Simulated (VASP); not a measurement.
**A vacancy on the Ga site in a supercell of Gallium**

Wanted: what a vacancy on the Ga site costs in Gallium and how the lattice relaxes round it. The start is a cell from a database of measured crystal structures.

Method: PBE; plane waves and PAW (Ga), in VASP 6.6.1.

This is a report of a sequence of runs, with most program output left out.

## (1) The host crystal

Symmetry: Cmce, No. 64, orthorhombic system. Conventional cell: a = 4.523 Å, b = 7.661 Å, c = 4.524 Å, α = 90.00°, β = 90.00°, γ = 90.00°. Nearest to Ga lie 5 Ga at 2.48 to 2.73 Å.

## (2) The host at zero pressure

The later steps need the crystal at this functional's own lattice; a raised cutoff keeps the stress reliable while the cell changes.

INCAR reads:

```
SYSTEM = Ga
PREC = Accurate
ENCUT = 350
EDIFF = 1E-06
NELM = 120
ISMEAR = 1
SIGMA = 0.15
LREAL = .FALSE.
ALGO = Normal
GGA = PE
NBANDS = 12
LORBIT = 11
LWAVE = .FALSE.
LCHARG = .FALSE.
KPAR = 4
LASPH = .TRUE.
IBRION = 2
NSW = 40
ISIF = 3
EDIFFG = -0.02
POTIM = 0.4
```

POSCAR reads:

```
Ga
1.0
    2.2615000000     -3.8305000000      0.0000000000
    2.2615000000      3.8305000000      0.0000000000
    0.0000000000      0.0000000000      4.5240000000
Ga
4
Direct
    0.3451000000      0.6549000000      0.4190000000
    0.1549000000      0.8451000000      0.9190000000
    0.6549000000      0.3451000000      0.5810000000
    0.8451000000      0.1549000000      0.0810000000
```

KPOINTS reads:

```
Automatic mesh
0
Gamma
6 6 5
0 0 0
```

PAW data sets: Ga (PBE family, release 64).

On the command line:

```bash
$ mpirun -np 4 vasp_std
```

Elapsed: 13 s, on 4 MPI ranks of Intel Xeon 6975P-C (Granite Rapids), shared host; peak memory 0.64 GiB.

The k-mesh is coarse for a metal. The data set Ga keeps the semicore shell frozen, which is cheaper and a little less accurate. The run keeps the 8 symmetry operations of its start, so it cannot find a distortion of lower symmetry.

Step by step:

```csv
step,energy less that of the first step (eV),largest force (eV/Å),pressure (GPa),volume (Å³)
1,0.0000,0.0524,2.38,78.38
2,-0.0238,0.0278,0.50,81.06
3,-0.0250,0.0233,-0.03,81.91
4,-0.0250,0.0236,0.02,81.83
5,-0.0257,0.0272,0.01,81.89
6,-0.0268,0.0403,-0.02,82.04
7,-0.0268,0.0431,-0.04,82.08
8,-0.0270,0.0126,-0.01,82.06
```

```csv
"conventional cell, symmetrised",before,after,change
a (Å),4.523,4.636,+2.5 %
b (Å),7.661,7.726,+0.8 %
c (Å),4.524,4.582,+1.3 %
volume (Å³/atom),19.59,20.52,+4.7 %
```

The atoms that moved most (Å, as changes of fractional coordinates times the final cell):

| atom | dx | dy | dz | length |
| --- | --- | --- | --- | --- |
| Ga2 | 0.000 | -0.011 | 0.000 | 0.011 |
| Ga3 | 0.000 | -0.011 | 0.000 | 0.011 |
| Ga1 | 0.000 | 0.011 | 0.000 | 0.011 |
| Ga4 | 0.000 | 0.011 | 0.000 | 0.011 |

Final coordinates:

```cif
data_structure
_symmetry_space_group_name_H-M 'P 1'
_symmetry_Int_Tables_number 1
_cell_length_a 4.5050
_cell_length_b 4.5050
_cell_length_c 4.5821
_cell_angle_alpha 90.000
_cell_angle_beta 90.000
_cell_angle_gamma 118.061
_cell_volume 82.06
loop_
_atom_site_label
_atom_site_type_symbol
_atom_site_fract_x
_atom_site_fract_y
_atom_site_fract_z
_atom_site_occupancy
Ga1 Ga 0.34365 0.65635 0.41899 1
Ga2 Ga 0.15635 0.84365 0.91899 1
Ga3 Ga 0.65635 0.34365 0.58101 1
Ga4 Ga 0.84365 0.15635 0.08101 1
```

This step gave:

| Item | Value |
| --- | --- |
| electronic cycles | 42 |
| electrons | 12 |
| free energy (TOTEN) | -11.65 eV |
| Fermi energy | 1.976 eV |
| metallic | yes |

The run ended after 8 ionic steps, 0.027 eV below its first step, once forces and stress met EDIFFG = -0.02.

## (3) The perfect supercell

System of this step: Gallium. Symmetry: Cmce, No. 64, orthorhombic system. Conventional cell: a = 4.636 Å, b = 7.726 Å, c = 4.582 Å, α = 90.00°, β = 90.00°, γ = 90.00°. Nearest to Ga lie 5 Ga at 2.53 to 2.79 Å.

The same cell, mesh and cutoff without the defect give the energy to subtract and, in a gapped host, the band edges to count from, so that most errors cancel.

INCAR reads:

```
SYSTEM = Ga
PREC = Normal
ENCUT = 300
EDIFF = 1E-05
NELM = 120
ISMEAR = 1
SIGMA = 0.2
LREAL = Auto
ALGO = Fast
GGA = PE
NBANDS = 72
LORBIT = 11
LWAVE = .FALSE.
LCHARG = .FALSE.
KPAR = 4
LASPH = .TRUE.
```

POSCAR reads:

```
Ga
1.0
    0.0000000000      7.7255186894      4.5820659589
    0.0000000000     -7.7255186894      4.5820659589
    9.2728124836      0.0000000000     -9.1641319178
Ga
32
Direct
    0.5376708293      0.3813186900      0.2500000000
    0.0376708293      0.8813186900      0.2500000000
    0.0376708293      0.3813186900      0.5000000000
    0.5376708293      0.8813186900      0.5000000000
    0.5376708293      0.3813186900      0.7500000000
    0.0376708293      0.8813186900      0.7500000000
    0.0376708293      0.3813186900      0.0000000000
    0.5376708293      0.8813186900      0.0000000000
    0.8813186901      0.5376708292      0.2500000000
    0.3813186900      0.0376708292      0.2500000000
    0.3813186900      0.5376708292      0.5000000000
    0.8813186900      0.0376708292      0.5000000000
    0.8813186901      0.5376708292      0.7500000000
    0.3813186900      0.0376708292      0.7500000000
    0.3813186900      0.5376708292      0.0000000000
    0.8813186900      0.0376708292      0.0000000000
    0.4623291708      0.6186813100      0.2500000000
    0.9623291708      0.1186813099      0.2500000000
    0.9623291708      0.6186813100      0.5000000000
    0.4623291707      0.1186813099      0.5000000000
    0.4623291708      0.6186813100      0.7500000000
    0.9623291708      0.1186813100      0.7500000000
    0.9623291708      0.6186813100      0.0000000000
    0.4623291708      0.1186813100      0.0000000000
    0.1186813100      0.4623291708      0.2500000000
    0.6186813100      0.9623291708      0.2500000000
    0.6186813100      0.4623291708      0.5000000000
    0.1186813100      0.9623291708      0.5000000000
    0.1186813100      0.4623291708      0.7500000000
    0.6186813100      0.9623291708      0.7500000000
    0.6186813100      0.4623291708      0.0000000000
    0.1186813100      0.9623291708      0.0000000000
```

KPOINTS reads:

```
Automatic mesh
0
Gamma
6 6 6
0 0 0
```

On the command line:

```bash
$ mpirun -np 4 vasp_std
```

Elapsed: 1.8 min, on 4 MPI ranks; peak memory 2.9 GiB.

This step gave:

- electronic cycles: 12
- electrons: 96
- free energy (TOTEN): -93.1825 eV
- energy at zero smearing: -93.1855 eV
- Fermi energy: 1.982 eV

The host is treated as a metal, as its relaxation found a gap under 0.3 eV or none, and only the neutral defect is run.

## (4) The defect cell

System of this step: Gallium. The cell holds 31 atoms: 31 Ga. Cell: a = 8.982 Å, b = 8.982 Å, c = 13.037 Å, α = 111.0°, β = 111.0°, γ = 118.7°. It derives from Ga (Gallium). Nearest the centre at fractional (0.538, 0.381, 0.250): Ga16 at 2.53 Å, Ga9 at 2.71 Å, Ga8 at 2.71 Å, Ga31 at 2.79 Å, Ga26 at 2.79 Å, Ga18 at 2.83 Å, Ga23 at 2.83 Å, Ga27 at 3.82 Å.

The host is treated as a metal, since its gap is under 0.3 eV or closed. The run keeps 2 symmetry operations, which cuts the number of k-points but bars distortions that break them. The atoms relax at the host's fixed cell.

INCAR reads:

```
SYSTEM = Ga
PREC = Normal
ENCUT = 300
EDIFF = 1E-05
NELM = 120
ISMEAR = 1
SIGMA = 0.2
LREAL = Auto
ALGO = Fast
GGA = PE
NBANDS = 68
LORBIT = 11
LWAVE = .FALSE.
LCHARG = .TRUE.
KPAR = 4
LASPH = .TRUE.
IBRION = 2
NSW = 50
ISIF = 2
EDIFFG = -0.03
POTIM = 0.4
MAXMIX = 40
ISYM = 2
```

POSCAR reads:

```
Ga
1.0
    0.0000000000      7.7255186894      4.5820659589
    0.0000000000     -7.7255186894      4.5820659589
    9.2728124836      0.0000000000     -9.1641319178
Ga
31
Direct
    0.0376708300      0.8813186900      0.2500000000
    0.0376708300      0.3813186900      0.5000000000
    0.5376708300      0.8813186900      0.5000000000
    0.5376708300      0.3813186900      0.7500000000
    0.0376708300      0.8813186900      0.7500000000
    0.0376708300      0.3813186900      0.0000000000
    0.5376708300      0.8813186900      0.0000000000
    0.8813186900      0.5376708300      0.2500000000
    0.3813186900      0.0376708300      0.2500000000
    0.3813186900      0.5376708300      0.5000000000
    0.8813186900      0.0376708300      0.5000000000
    0.8813186900      0.5376708300      0.7500000000
    0.3813186900      0.0376708300      0.7500000000
    0.3813186900      0.5376708300      0.0000000000
    0.8813186900      0.0376708300      0.0000000000
    0.4623291700      0.6186813100      0.2500000000
    0.9623291700      0.1186813100      0.2500000000
    0.9623291700      0.6186813100      0.5000000000
    0.4623291700      0.1186813100      0.5000000000
    0.4623291700      0.6186813100      0.7500000000
    0.9623291700      0.1186813100      0.7500000000
    0.9623291700      0.6186813100      0.0000000000
    0.4623291700      0.1186813100      0.0000000000
    0.1186813100      0.4623291700      0.2500000000
    0.6186813100      0.9623291700      0.2500000000
    0.6186813100      0.4623291700      0.5000000000
    0.1186813100      0.9623291700      0.5000000000
    0.1186813100      0.4623291700      0.7500000000
    0.6186813100      0.9623291700      0.7500000000
    0.6186813100      0.4623291700      0.0000000000
    0.1186813100      0.9623291700      0.0000000000
```

KPOINTS is that of step 3.

On the command line:

```bash
$ mpirun -np 4 vasp_std
```

Wall time 33 min (4 MPI ranks); peak memory 4.1 GiB; 2.2 h of CPU time.

This run has no spin polarisation. Its electron count is odd, so without a moment it is a metal by construction. The run keeps the 2 symmetry operations of its start, so it cannot find a distortion of lower symmetry.

Step by step (22 of 28):

| step | energy less that of the first step (eV) | largest force (eV/Å) |
| --- | --- | --- |
| 1 | 0.0000 | 0.3916 |
| 2 | -0.0390 | 0.3510 |
| 4 | -0.1060 | 0.2321 |
| 5 | -0.1393 | 0.1810 |
| 6 | -0.1635 | 0.1188 |
| 7 | -0.1638 | 0.1252 |
| 9 | -0.1797 | 0.1162 |
| 10 | -0.1877 | 0.1248 |
| 11 | -0.1928 | 0.1406 |
| 13 | -0.2109 | 0.1682 |
| 14 | -0.2068 | 0.2210 |
| 15 | -0.2142 | 0.1764 |
| 16 | -0.2238 | 0.1629 |
| 18 | -0.2515 | 0.0948 |
| 19 | -0.2600 | 0.1295 |
| 20 | -0.2717 | 0.0751 |
| 22 | -0.2861 | 0.0595 |
| 23 | -0.2881 | 0.0651 |
| 24 | -0.2939 | 0.0521 |
| 25 | -0.2944 | 0.0644 |
| 27 | -0.2985 | 0.0530 |
| 28 | -0.3009 | 0.0245 |

The atoms that moved most (Å):

```
atom      dx      dy      dz  length
Ga16   0.000   0.915  -0.252   0.949
 Ga9   0.000  -0.071   0.306   0.314
Ga25   0.000   0.061  -0.204   0.213
Ga23   0.146  -0.102  -0.086   0.197
Ga18  -0.146  -0.102  -0.086   0.197
 Ga3  -0.091   0.017   0.077   0.121
 Ga6   0.091   0.017   0.077   0.121
 Ga1   0.000  -0.014   0.117   0.118
```

The relaxed structure:

```xyz
31
Lattice="0.0000 7.7255 4.5821 0.0000 -7.7255 4.5821 9.2728 0.0000 -9.1641" Properties=species:S:1:pos:R:3 pbc="T T T"
Ga    2.3182   -6.5321    2.0365
Ga    4.6182   -2.7041   -2.6455
Ga    4.5453   -2.6379    1.9970
Ga    6.9546    1.2102   -2.7303
Ga    6.9546   -6.5462   -2.6815
Ga    0.0911   -2.6379    1.9970
Ga    0.0182   -2.7041    6.5186
Ga    2.3182    2.6422    4.2256
Ga    2.3182    2.5836   -0.0649
Ga    4.6412   -1.2701   -0.3423
Ga    4.5802    6.5012   -0.3647
Ga    6.9546    2.5774   -0.3866
Ga    6.9546    2.6628   -5.0621
Ga    0.0562   -1.2243    4.2174
Ga   -0.0048    6.4554    4.2398
Ga    2.3182   -0.2928    2.4098
Ga    2.3182    6.4376    2.6400
Ga    4.4907    2.5533    2.5760
Ga    4.6074    2.6314   -1.9209
Ga    6.9546   -1.2232   -1.9059
Ga    6.9546    6.4913   -1.8815
Ga    0.0290    2.6314    7.2432
Ga    0.1457    2.5533    2.5760
Ga    2.3182   -2.6259    0.4632
Ga    2.3182   -2.5941    4.7494
Ga    4.5604    1.1484    0.3769
Ga    4.6134   -6.5202    0.3290
Ga    6.9546   -2.7020   -4.1915
Ga    6.9546   -2.7008    0.4489
Ga    0.0231    1.2053    4.9111
Ga    0.0760   -6.5771    4.9590
```

This step gave:

```yaml
electronic_cycles: 162
electrons: 93
free_energy_toten: -89.4425 eV
energy_at_zero_smearing: -89.4413 eV
fermi_energy: 1.748 eV
```

Valence density in the bc plane at fractional x = 0.538, through the centre, with atoms of Ga within 0.45 Å of it. It is the smooth field of the valence electrons, not physical close to the nuclei.

Ten even steps from '0' (0.03 e/Å³) to '9' (0.30 e/Å³), each cell a mean:
```
6555556775468642123563257
2122345676665210013566543
0122344566642101134554210
2345554556654333566642111
6776544676567777656753345
9864335640169987557766678
8532125642576666666667557
4210124666532223444577666
1101235543100112344566653
2234566532111235555555543
6676567643345677655566666
9986567766679986544663138
7666666775358753224651158
2233345776565311123566654
1112456776532112223344321
2245676543222455542221111
6777665311135655652223455
9986542100256425642356568
7543210001256656433565358
3211111111234443234676665
1111233321111223345676543
3345666642112345666555554
7787447754456787665566667
9886567777679986444663027
```
Columns run along b (9.0 Å), rows up along c (13.0 Å). Atoms in or near the plane, at fractional coordinates: Ga at (0.88, 0.49), Ga at (0.37, 0.75), Ga at (0.89, 0.00), Ga at (0.53, 0.25), Ga at (0.62, 0.75), Ga at (0.94, 0.25), Ga at (0.46, 0.49).

The run ended after 28 ionic steps, 0.301 eV below its first step, once the forces on the free atoms met EDIFFG = -0.03.

The 5 first neighbours (Ga) lie 2.70 Å from the site on average (2.53 to 2.79) in the perfect crystal and 2.43 Å on average after the relaxation (-10.1 %, spread from 1.58 to 2.72 Å).

## (5) Putting the energies together

This step: point defect, PBE; plane waves and PAW (VASP 6.6.1).

No new run; the numbers come from the runs before.

Numbers from this step:

```
formation energy of the neutral defect : 0.8322 eV
```

Formation energy:

```
formation energy (eV)  largest move (Å)
               0.8322            0.9493
```

E_f is E(defect cell) less E(perfect cell), corrected for the atoms exchanged with their references.

References, in eV an atom: Ga -2.912 (the host). They were run at the supercell's cutoff and functional, without U, and count both elements from their own phases.

## (6) Outcome

```json
{
  "formation energy at charge 0": "0.832 eV"
}
```

What this shows: A vacancy on the Ga site costs 0.83 eV, with every exchanged atom at the energy of its element. The 5 first neighbours (Ga) lie 2.70 Å from the site on average (2.53 to 2.79) in the perfect crystal and 2.43 Å on average after the relaxation (-10.1 %, spread from 1.58 to 2.72 Å). With metallic smearing the value can move by tenths of an eV with the k mesh. The supercell of 32 atoms is small, so interactions between images remain.

[Lines on the potential files, build, host, timing and source positions are cut from VASP's logs without a mark.]

[Logs are printed without paths, hosts, clocks, repeated set-up lines and the standing remarks that a program may print on its own settings, such as how far it seeks lower states.]

[Hosts, paths, dates, database ids (printed as entryN), source tags and the programs' standing remarks are cut or masked in the printed files.]

[Runs that stopped without an error message from VASP are left out.]

[In band tables of VASP the shares of atoms and orbitals are scaled to a sum of 1 inside the atoms' spheres.]
